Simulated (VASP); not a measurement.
# YMg3 in VASP: a series of runs

Runs on YMg3. Level: PBEsol. Tasks: single point.

Everything below comes from runs of VASP 6.6.1. Logs are shortened: lines on timing, memory, paths and dates and some standing lists are left out, and cuts for length are marked.

**1. The cell of the first run**

It takes space group Fm-3m (No. 225, cubic). The conventional cell has a = 7.300 Å, b = 7.300 Å, c = 7.300 Å, α = 90.00°, β = 90.00°, γ = 90.00°. Y (site symmetry m-3m) has 14 Mg at 3.16 to 3.65 Å within 4.2 Å. Within 4.2 Å of Mg (site symmetry -43m) lie 4 Y at 3.16 Å and 10 Mg at 3.16 to 3.65 Å. Mg (site symmetry m-3m) has 8 Mg at 3.16 Å and 6 Y at 3.65 Å within 4.2 Å.

**2. Single point, PBEsol**

Input file INCAR:

```
PREC = Accurate
ENCUT = 520
EDIFF = 1E-6
ISMEAR = -1
SIGMA = 0.1
LREAL = False
LASPH = True
NELM = 60
ALGO = Normal
ISIF = 2
LWAVE = False
LCHARG = False
GGA = PS
NBANDS = 16
```

Input file KPOINTS:

```
Automatic mesh
0
Gamma
  5 5 5
```

Input file POSCAR:

```
YMg3
1.0
    5.1615720000      0.0000000000      0.0000000000
    2.5807860000      4.4700524755      0.0000000000
    2.5807860000      1.4900174918      4.2144058902
Y Mg
1 3
Direct
    0.0000000000      0.0000000000      0.0000000000
    0.2500000000      0.2500000000      0.2500000000
    0.5000000000      0.5000000000      0.5000000000
    0.7500000000      0.7500000000      0.7500000000
```

Potentials or basis: VASP PAW PBE potentials, release 64 (Y_sv, Mg).

Command:

```sh
cat potpaw_PBE.64/Y_sv/POTCAR potpaw_PBE.64/Mg/POTCAR > POTCAR
mpirun -np 1 vasp_std > vasp.out
```

OUTCAR:

```text
PREC = Accurate
   ENCUT = 520
   EDIFF = 1E-6
   ISMEAR = -1
   LREAL = False
   LASPH = True
   NELM = 60
   ISIF = 2
   GGA = PS

 ion  position               nearest neighbor table
   1  0.000  0.000  0.000-   4 3.16   2 3.16   2 3.16   4 3.16   4 3.16   2 3.16   2 3.16   4 3.16
                             3 3.65   3 3.65   3 3.65   3 3.65   3 3.65   3 3.65
   2  0.250  0.250  0.250-   1 3.16   3 3.16   1 3.16   3 3.16   1 3.16   3 3.16   3 3.16   1 3.16
                             4 3.65   4 3.65   4 3.65   4 3.65   4 3.65   4 3.65
   3  0.500  0.500  0.500-   2 3.16   4 3.16   2 3.16   4 3.16   2 3.16   4 3.16   4 3.16   2 3.16
                             1 3.65   1 3.65   1 3.65   1 3.65   1 3.65   1 3.65
   4  0.750  0.750  0.750-   3 3.16   1 3.16   1 3.16   3 3.16   3 3.16   1 3.16   1 3.16   3 3.16
                             2 3.65   2 3.65   2 3.65   2 3.65   2 3.65   2 3.65

  LATTYP: Found a face centered cubic cell.
 ALAT       =     7.2995651256

  Lattice vectors:

 A1 = (   5.1615720000,   0.0000000000,   0.0000000000)
 A2 = (   2.5807860000,   4.4700524755,   0.0000000000)
 A3 = (   2.5807860000,   1.4900174918,   4.2144058902)

Analysis of symmetry for initial positions (statically):
=====================================================================
 Subroutine PRICEL returns:
 Original cell was already a primitive cell.

 Routine SETGRP: Setting up the symmetry group for a
 face centered cubic supercell.

 Subroutine GETGRP returns: Found 48 space group operations
 (whereof 48 operations were pure point group operations)
 out of a pool of 48 trial point group operations.

The static configuration has the point symmetry O_h .

Analysis of symmetry for dynamics (positions and initial velocities):
=====================================================================
 Subroutine PRICEL returns:
 Original cell was already a primitive cell.

 Routine SETGRP: Setting up the symmetry group for a
 face centered cubic supercell.

 Subroutine GETGRP returns: Found 48 space group operations
 (whereof 48 operations were pure point group operations)
 out of a pool of 48 trial point group operations.

The dynamic configuration has the point symmetry O_h .

 Subroutine INISYM returns: Found 48 space group operations
 (whereof 48 operations are pure point group operations),
 and found     1 'primitive' translations

----------------------------------------------------------------------------------------

                                     Primitive cell

  volume of cell :      97.2369

  direct lattice vectors                    reciprocal lattice vectors
     5.161572000  0.000000000  0.000000000     0.193739427 -0.111855510 -0.079093790
     2.580786000  4.470052476  0.000000000     0.000000000  0.223711020 -0.079093790
     2.580786000  1.490017492  4.214405890     0.000000000  0.000000000  0.237281369
[... 82 lines left out ...]
   TEBEG  =    0.0;   TEEND  =   0.0 temperature during run
   PSTRESS=    0.0 pullay stress
   NELECT =      17.0000    total number of electrons
   NUPDOWN=      -1.0000    fix difference up-down
   EMIN   =  10.00;   EMAX   =-10.00  energy-range for DOS
   EFERMI =   0.00;   METHOD = LEGACY
   ISMEAR =    -1;   SIGMA  =   0.10  broadening in eV -4-tet -1-fermi 0-gaus
   EFERMI_NEDOS =   21; number of points for ismear=-14 and -15
   IALGO  =     38    algorithm
   IMIX   =      4    mixing-type and parameters
     AMIX     =   0.40;   BMIX     =  1.00
     AMIX_MAG =   1.60;   BMIX_MAG =  1.00
  volume/ion in A,a.u.               =      24.31       164.05
  Fermi-wavevector in a.u.,A,eV,Ry     =   0.915407  1.729868 11.401269  0.837970
  Thomas-Fermi vector in A             =   2.040145
   LORBIT       =      0    0 simple, 1 ext, 2 COOP (PROOUT), +10 PAW based schemes
   GGA     = PS    functional components
   LHFCALC =     F    Hartree Fock is set to
   AEXX    =    0.0000 exact exchange contribution
   IVDW    =     0    specifies the selected vdW correction
   LEPSILON=     F    determine dielectric tensor
   LRPA    =     F    only Hartree local field effects (RPA)
 non-spin polarized calculation
  energy-cutoff  :      520.00
  volume of cell :       97.24
 maximum number of plane-waves:      2685
 NGX is ok and might be reduce to    40
   NGX = 19   NGY = 19   NGZ = 19

 number of electron      17.0000001 magnetization

 Free energy of the ion-electron system (eV)
  ---------------------------------------------------
  ext. energy  EPLUGINS =         0.00000000
  ---------------------------------------------------
  free energy    TOTEN  =       -12.38561550 eV

  energy without entropy =      -12.32643486  energy(sigma->0) =      -12.35602518

 E-fermi :   2.7824     XC(G=0):  -9.0099

 val. band max:        2.4881823678   @ k =   0.4000   0.2000   0.0000
 cond. band min:       2.7990164344   @ k =  -0.4000   0.2000   0.0000
 fundamental gap:      0.3108340667
 Fermi energy:         2.7823969645

 k-point     1 :       0.0000    0.0000    0.0000
  band No.  band energies     occupation
      1     -40.0463      2.00000
      2     -20.0808      2.00000
      3     -20.0808      2.00000
      4     -20.0808      2.00000
      5      -3.5004      2.00000
      6       2.1948      1.99440
[... 167 lines left out ...]
      3     -20.0884      2.00000
      4     -20.0851      2.00000
      5      -1.1915      2.00000
      6       0.1533      2.00000
[... 8 lines left out ...]
     15       7.7570      0.00000
     16       8.2623      0.00000

------------------------ aborting loop because EDIFF is reached ----------------------------------------

  FORCE on cell =-STRESS in cart. coord.  units (eV):
  Direction    XX          YY          ZZ          XY          YZ          ZX
  --------------------------------------------------------------------------------------
  -------------------------------------------------------------------------------------
  Total       -0.4476960     -0.4476960     -0.4476960     -0.0000000      0.0000000     -0.0000000
  in kB       -7.3767125     -7.3767125     -7.3767125     -0.0000000      0.0000000     -0.0000000
  external PRESSURE =      -7.3767125 kB  Pullay stress =       0.0000000 kB

 VOLUME and BASIS-vectors are now :
 -----------------------------------------------------------------------------
  energy-cutoff  :      520.00
  volume of cell :       97.24
      direct lattice vectors                 reciprocal lattice vectors
     5.161572000  0.000000000  0.000000000     0.193739427 -0.111855510 -0.079093790
     2.580786000  4.470052476  0.000000000     0.000000000  0.223711020 -0.079093790
     2.580786000  1.490017492  4.214405890     0.000000000  0.000000000  0.237281369

 POSITION                                       TOTAL-FORCE (eV/Angst)
 -----------------------------------------------------------------------------------
      0.00000      0.00000      0.00000         0.000000      0.000000     -0.000000
      2.58079      1.49002      1.05360         0.000000     -0.000000      0.000000
      5.16157      2.98003      2.10720         0.000000      0.000000     -0.000000
      7.74236      4.47005      3.16080        -0.000000      0.000000     -0.000000
 -----------------------------------------------------------------------------------
    total drift:                                0.000000     -0.000000     -0.000000

  FREE ENERGIE OF THE ION-ELECTRON SYSTEM (eV)
  ---------------------------------------------------
  free  energy   TOTEN  =       -12.3856155033 eV

  energy  without entropy=      -12.3264348561  energy(sigma->0) =      -12.35602518
```

stdout:

```text
POSCAR found type information on POSCAR Y Mg
 POSCAR found :  2 types and       4 ions
 scaLAPACK will be used
 -----------------------------------------------------------------------------
|                                                                             |
|                                                                             |
|     You enforced a specific xc type in the INCAR file but a different       |
|     I HOPE YOU KNOW WHAT YOU ARE DOING!                                     |
|                                                                             |
 -----------------------------------------------------------------------------

 LDA part: xc-table for (Slater+PW92), standard interpolation
 POSCAR, INCAR and KPOINTS ok, starting setup
 FFT: planning ... GRIDC
 FFT: planning ... GRID_SOFT
 FFT: planning ... GRID
 WAVECAR not read
 entering main loop
```

Wall time 26 s (1 thread of AMD EPYC 7R43 (Zen 3), shared host); peak memory 0.21 GiB.

Results:

```yaml
Free_energy: -12.3856 eV
Pressure: -0.7 GPa
Band_gap_on_the_k_mesh: zero (an odd number of electrons rules out a gap without spin polarisation)
```

Caveat: the PAW data sets were made with another functional, which shifts forces and pressure a little.

**3. Single point, PBEsol**

This run uses another cell than the first one, of 24.02 Å³/atom.

Input file INCAR:

```
PREC = Accurate ; ENCUT = 520
EDIFF = 1E-6 ; ISMEAR = -1
SIGMA = 0.1 ; LREAL = F
LASPH = T ; NELM = 60
ALGO = Normal ; ISIF = 2
LWAVE = F ; LCHARG = F
GGA = PS ; NBANDS = 16
```

Input file KPOINTS:

```
regular mesh
0
Gamma
  5 5 5
```

Input file POSCAR:

```
YMg3
1.0
    5.1307888908     -0.0000049656      0.0093945351
    2.5653901450      4.4433960037      0.0093945351
    2.5730636177      1.4855589723      4.2206970597
Y Mg
1 3
Direct
    0.0000000000      0.0000000000      0.0000000000
    0.2494837887      0.2494837887      0.2510370981
    0.5000000000      0.5000000000      0.5000000000
    0.7505162113      0.7505162113      0.7489629019
```

Potentials or basis: VASP PAW PBE potentials, release 64 (Y_sv, Mg).

Command:

```sh
cat potpaw_PBE.64/Y_sv/POTCAR potpaw_PBE.64/Mg/POTCAR > POTCAR
mpirun -np 1 vasp_std > vasp.out
```

Run time: 69 s. Hardware: 1 thread of AMD EPYC 7R43 (Zen 3), shared host; peak memory 0.25 GiB.

The run converged. Its results:

```
Free energy            : -12.3883 eV
Pressure               : -0.3 GPa
Band gap on the k mesh : zero (an odd number of electrons rules out a gap without spin polarisation)
```

Stress tensor (GPa, compression positive):
```
-0.10 -0.05 -0.10
-0.05 -0.04 -0.06
-0.10 -0.06 -0.62
```

Levels at points of the mesh, in eV from the Fermi level:
```
           k point  band 6  band 7  band 8  band 9  band 10  band 11
(0.00, 0.00, 0.00)   -0.62   -0.60   -0.59    0.89     0.91     2.03
```

Caveat: the PAW data sets were made with another functional, which shifts forces and pressure a little.
